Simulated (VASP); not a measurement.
# SmS: how numerical settings change the zone-centre modes, part 2 of 2

How far do the zone-centre frequencies of SmS depend on the numerical settings? The starting structure is a measured crystal structure from the Crystallography Open Database.

VASP 6.6.1.

Results so far: reference T1u 195.2 cm⁻¹.

The database entry behind the starting cell differs from later determinations by our own check (inexact against later determinations), so it need not match the best structure at ambient conditions.

### 3. Modes with a 6×6×6 mesh

Level of this step: LDA, DFT+U (Sm f 6 eV), spin-polarised from a ferromagnetic start; plane waves and PAW (Sm, S) (VASP).

Against step 2 the input has a 6×6×6 mesh.

INCAR

```
SYSTEM = SmS
PREC = Accurate
ENCUT = 450
EDIFF = 1E-08
NELM = 100
ISMEAR = 1
SIGMA = 0.15
LREAL = .FALSE.
ALGO = Normal
GGA = CA
NBANDS = 18
ISPIN = 2
MAGMOM = 5 0
LDAU = .TRUE.
LDAUTYPE = 2
LDAUL = 3 -1
LDAUU = 6 0
LDAUJ = 0 0
LDAUPRINT = 1
LASPH = .TRUE.
LMAXMIX = 6
LORBIT = 11
LWAVE = .FALSE.
LCHARG = .FALSE.
KPAR = 2
IBRION = 6
NFREE = 2
POTIM = 0.015
NSW = 1
ISIF = 2
```

POSCAR

```
SmS
1.0
    0.0000000000      2.9039297267      2.9039297267
    2.9039297267      0.0000000000      2.9039297267
    2.9039297267      2.9039297267      0.0000000000
Sm S
1 1
Direct
    0.5000000000      0.5000000000      0.5000000000
    0.0000000000      0.0000000000      0.0000000000
```

KPOINTS

```
Automatic mesh
0
Gamma
6 6 6
0 0 0
```

The projector-augmented-wave data sets are Sm and S (PBE family, release 64).

On the command line:

```sh
$ mpirun -np 2 vasp_std
```

Output:

```text
[banner, memory and clock lines left out]
running    2 mpi-ranks, on    1 nodes
[...]
[... a notice as in an earlier step ...]

 LDA part: xc-table for (Slater(with rela. corr.)+CA(PZ))
 , standard interpolation
 POSCAR, INCAR and KPOINTS ok, starting setup
[...]
entering main loop
       N       E                     dE             d eps       ncg     rms          rms(c)
DAV:   1     0.135901930619E+03    0.13590E+03   -0.76233E+03  1416   0.402E+03
DAV:   2     0.110374845246E+02   -0.12486E+03   -0.11470E+03  1444   0.327E+02
DAV:   3    -0.834928602103E+01   -0.19387E+02   -0.18987E+02  1876   0.133E+02
DAV:   4    -0.102476220593E+02   -0.18983E+01   -0.18459E+01  2212   0.319E+01
[...]
DAV:  24    -0.174434306104E+02   -0.11187E-07   -0.12263E-07  1986   0.519E-03    0.319E-03
DAV:  25    -0.174434306327E+02   -0.22272E-07   -0.11377E-08  1392   0.237E-03    0.361E-03
DAV:  26    -0.174434306328E+02   -0.38199E-10   -0.51194E-09  1256   0.162E-03
   1 F= -.17443431E+02 E0= -.17443764E+02  d E =0.100156E-02  mag=     5.9872
[... from here on, the cycles between the ionic steps are left out ...]
   2 F= -.17443012E+02 E0= -.17443346E+02  d E =0.100396E-02  mag=     5.9872
   3 F= -.17443012E+02 E0= -.17443346E+02  d E =0.100379E-02  mag=     5.9872
   4 F= -.17443013E+02 E0= -.17443347E+02  d E =0.100382E-02  mag=     5.9872
   5 F= -.17443013E+02 E0= -.17443347E+02  d E =0.100384E-02  mag=     5.9872
 Finite differences progress:
  Degree of freedom:   2/  2
  Displacement:        2/  2
  Total:               4/  4
```

Elapsed: 5 min, on 2 MPI ranks of AMD EPYC 7R43, shared host; peak memory 0.33 GiB.

Parts of OUTCAR (step 3):

```text
  Total       -0.0421339     -0.0486850     -0.0486850      0.0000000      0.0000000      0.0000000
  in kB       -1.3783339     -1.5926392     -1.5926392      0.0000000      0.0000000      0.0000000
  external PRESSURE =      -1.5212041 kB  Pullay stress =       0.0000000 kB

 POSITION                                       TOTAL-FORCE (eV/Angst)
 -----------------------------------------------------------------------------------
      2.90393      2.90393      2.90393        -0.055720      0.000000      0.000000
     -0.01500      0.00000      0.00000         0.055720      0.000000      0.000000
 -----------------------------------------------------------------------------------
    total drift:                               -0.000097     -0.000000     -0.000000

  FREE ENERGIE OF THE ION-ELECTRON SYSTEM (eV)
  ---------------------------------------------------
  free  energy   TOTEN  =       -17.4430128551 eV

  energy  without entropy=      -17.4440166936  energy(sigma->0) =      -17.44334747

 magnetization (x)
# of ion       s       p       d       f       tot
--------------------------------------------------
    1       -0.012  -0.070   0.064   5.719   5.701
    2       -0.007  -0.057   0.000   0.000  -0.064
--------------------------------------------------
tot         -0.018  -0.128   0.064   5.719   5.637

[... 1 part as in an earlier step ...]

[... 2 further parts left out ...]
[key lines of the parts left out:]
E-fermi :   3.9299
```

The last energy, forces and stress in OUTCAR belong to the last displaced cell, not to that of POSCAR.

With a 6×6×6 mesh the mode is T1u 195.6 cm⁻¹, +0.4 cm⁻¹ from the reference.

### 4. Modes with a cutoff of 340 eV

Against step 2 the input has ENCUT = 340.

Changes to INCAR since step 3:

```diff
@@ -2,3 +2,3 @@
 PREC = Accurate
-ENCUT = 450
+ENCUT = 340
 EDIFF = 1E-08
```

POSCAR is that of step 3.

KPOINTS

```
Automatic mesh
0
Gamma
10 10 10
0 0 0
```

On the command line:

```sh
$ mpirun -np 2 vasp_std
```

Output:

```text
[... set-up lines as in an earlier step ...]
 entering main loop
       N       E                     dE             d eps       ncg     rms          rms(c)
DAV:   1     0.126778672967E+03    0.12678E+03   -0.66651E+03  3882   0.236E+03
DAV:   2     0.885064199343E+01   -0.11793E+03   -0.10797E+03  4112   0.252E+02
DAV:   3    -0.826646906003E+01   -0.17117E+02   -0.16805E+02  5064   0.101E+02
DAV:   4    -0.102973642444E+02   -0.20309E+01   -0.19813E+01  6336   0.273E+01
[...]
DAV:  22    -0.174362530891E+02    0.37152E-07   -0.46011E-07  6400   0.104E-02    0.131E-02
DAV:  23    -0.174362531083E+02   -0.19215E-07   -0.12718E-07  6256   0.436E-03    0.282E-03
DAV:  24    -0.174362531051E+02    0.31660E-08   -0.47957E-08  4360   0.340E-03
   1 F= -.17436253E+02 E0= -.17436815E+02  d E =0.168630E-02  mag=     5.9931
[...]
2 F= -.17435837E+02 E0= -.17436400E+02  d E =0.168846E-02  mag=     5.9932
[...]
3 F= -.17435837E+02 E0= -.17436400E+02  d E =0.168823E-02  mag=     5.9932
[...]
4 F= -.17435838E+02 E0= -.17436401E+02  d E =0.168847E-02  mag=     5.9932
[...]
5 F= -.17435838E+02 E0= -.17436401E+02  d E =0.168847E-02  mag=     5.9932
 Finite differences progress:
  Degree of freedom:   2/  2
  Displacement:        2/  2
  Total:               4/  4
```

It took 12 min on 2 MPI ranks; peak memory 0.49 GiB; 24 min of CPU time.

Parts of OUTCAR (step 4):

```text
  Total        0.0356819      0.0292180      0.0292180     -0.0000000      0.0000000      0.0000000
  in kB        1.1672673      0.9558117      0.9558117     -0.0000000      0.0000000      0.0000000
  external PRESSURE =       1.0262969 kB  Pullay stress =       0.0000000 kB

 POSITION                                       TOTAL-FORCE (eV/Angst)
 -----------------------------------------------------------------------------------
      2.90393      2.90393      2.90393        -0.055382      0.000000      0.000000
     -0.01500      0.00000      0.00000         0.055382      0.000000      0.000000
 -----------------------------------------------------------------------------------
    total drift:                               -0.000068     -0.000000     -0.000000

  FREE ENERGIE OF THE ION-ELECTRON SYSTEM (eV)
  ---------------------------------------------------
  free  energy   TOTEN  =       -17.4358382796 eV

  energy  without entropy=      -17.4375267463  energy(sigma->0) =      -17.43640110

 magnetization (x)
# of ion       s       p       d       f       tot
--------------------------------------------------
    1       -0.012  -0.066   0.063   5.727   5.712
    2       -0.007  -0.057   0.000   0.000  -0.063
--------------------------------------------------
tot         -0.018  -0.123   0.063   5.727   5.649

[... 1 part as in an earlier step ...]

[... 2 further parts left out ...]
[key lines of the parts left out:]
E-fermi :   4.0220
```

With a cutoff of 340 eV the mode is T1u 194.9 cm⁻¹, -0.3 cm⁻¹ from the reference.

### 5. Modes with a 14×14×14 mesh

Against step 2 the input has a 14×14×14 mesh.

Changes to INCAR since step 4:

```diff
@@ -2,3 +2,3 @@
 PREC = Accurate
-ENCUT = 340
+ENCUT = 450
 EDIFF = 1E-08
```

POSCAR is that of step 4.

KPOINTS

```
Automatic mesh
0
Gamma
14 14 14
0 0 0
```

On the command line:

```sh
$ mpirun -np 2 vasp_std
```

Output:

```text
[... set-up lines as in an earlier step ...]
 entering main loop
       N       E                     dE             d eps       ncg     rms          rms(c)
DAV:   1     0.135715154912E+03    0.13572E+03   -0.74904E+03  9226   0.402E+03
DAV:   2     0.116296447114E+02   -0.12409E+03   -0.11333E+03  9508   0.323E+02
DAV:   3    -0.831382933786E+01   -0.19943E+02   -0.19499E+02 12212   0.134E+02
DAV:   4    -0.102506700330E+02   -0.19368E+01   -0.18855E+01 14394   0.325E+01
[...]
DAV:  24    -0.174442225759E+02   -0.20480E-06   -0.12816E-07 12444   0.275E-03    0.206E+00
DAV:  25    -0.174442225502E+02    0.25730E-07   -0.75494E-09  9064   0.664E-04    0.206E+00
DAV:  26    -0.174442225403E+02    0.99299E-08   -0.10847E-09  7804   0.953E-04
   1 F= -.17444223E+02 E0= -.17444717E+02  d E =0.148482E-02  mag=     5.9952
[... from here on, the cycles between the ionic steps are left out ...]
   2 F= -.17443826E+02 E0= -.17444317E+02  d E =0.147332E-02  mag=     5.9953
   3 F= -.17443826E+02 E0= -.17444317E+02  d E =0.147323E-02  mag=     5.9953
   4 F= -.17443827E+02 E0= -.17444318E+02  d E =0.147343E-02  mag=     5.9953
[...]
hard stop encountered!  aborting job ...
[...]
|     The electronic self-consistency was not achieved in the given           |
[...]
soft stop encountered!  aborting job ...
   5 F= -.17443827E+02 E0= -.17444318E+02  d E =0.147327E-02  mag=     5.9953
 deleting file STOPCAR
```

It took 32 min on 2 MPI ranks; peak memory 1.1 GiB.

The run was stopped at its time limit.

### 6. All runs side by side

```csv
run,ended,T1u,core minutes
reference,converged,195.2,26.4
a 6×6×6 mesh,converged,195.6,9.9
a cutoff of 340 eV,converged,194.9,23.8
a 14×14×14 mesh,cut off by time,-,63.1
```

Modes are in cm⁻¹, degenerate ones as one, matched between runs by symmetry and order. A number in brackets counts the listed modes of one symmetry from the lowest. The symmetry labels come from an automatic analysis and can be wrong where levels nearly coincide. Core minutes are wall time times ranks of the run shown, on a shared host.

### 7. Summary of results

| Property | Result |
| --- | --- |
| T1u, reference | 195.2 cm⁻¹ |
| T1u, a 6×6×6 mesh | 195.6 cm⁻¹ |
| T1u, a cutoff of 340 eV | 194.9 cm⁻¹ |

**Reading.** The largest change comes with a 6×6×6 mesh: +0.4 cm⁻¹ in T1u. No finer setting gave a result, so this doesn't show that the reference is converged. These runs have no gap; if the crystal is a semiconductor, they miss the splitting of its polar modes and hang more on mesh and smearing. No result to use came from a 14×14×14 mesh. Further runs on this material are not shown.

[Lines on the potential files, build, host, timing and source positions are cut from VASP's logs without a mark.]

[Logs are printed without paths, hosts, clocks, repeated set-up lines and the standing remarks that a program may print on its own settings, such as how far it seeks lower states.]

[Hosts, paths, dates, database ids (printed as entryN), source tags and the programs' standing remarks are cut or masked in the printed files.]
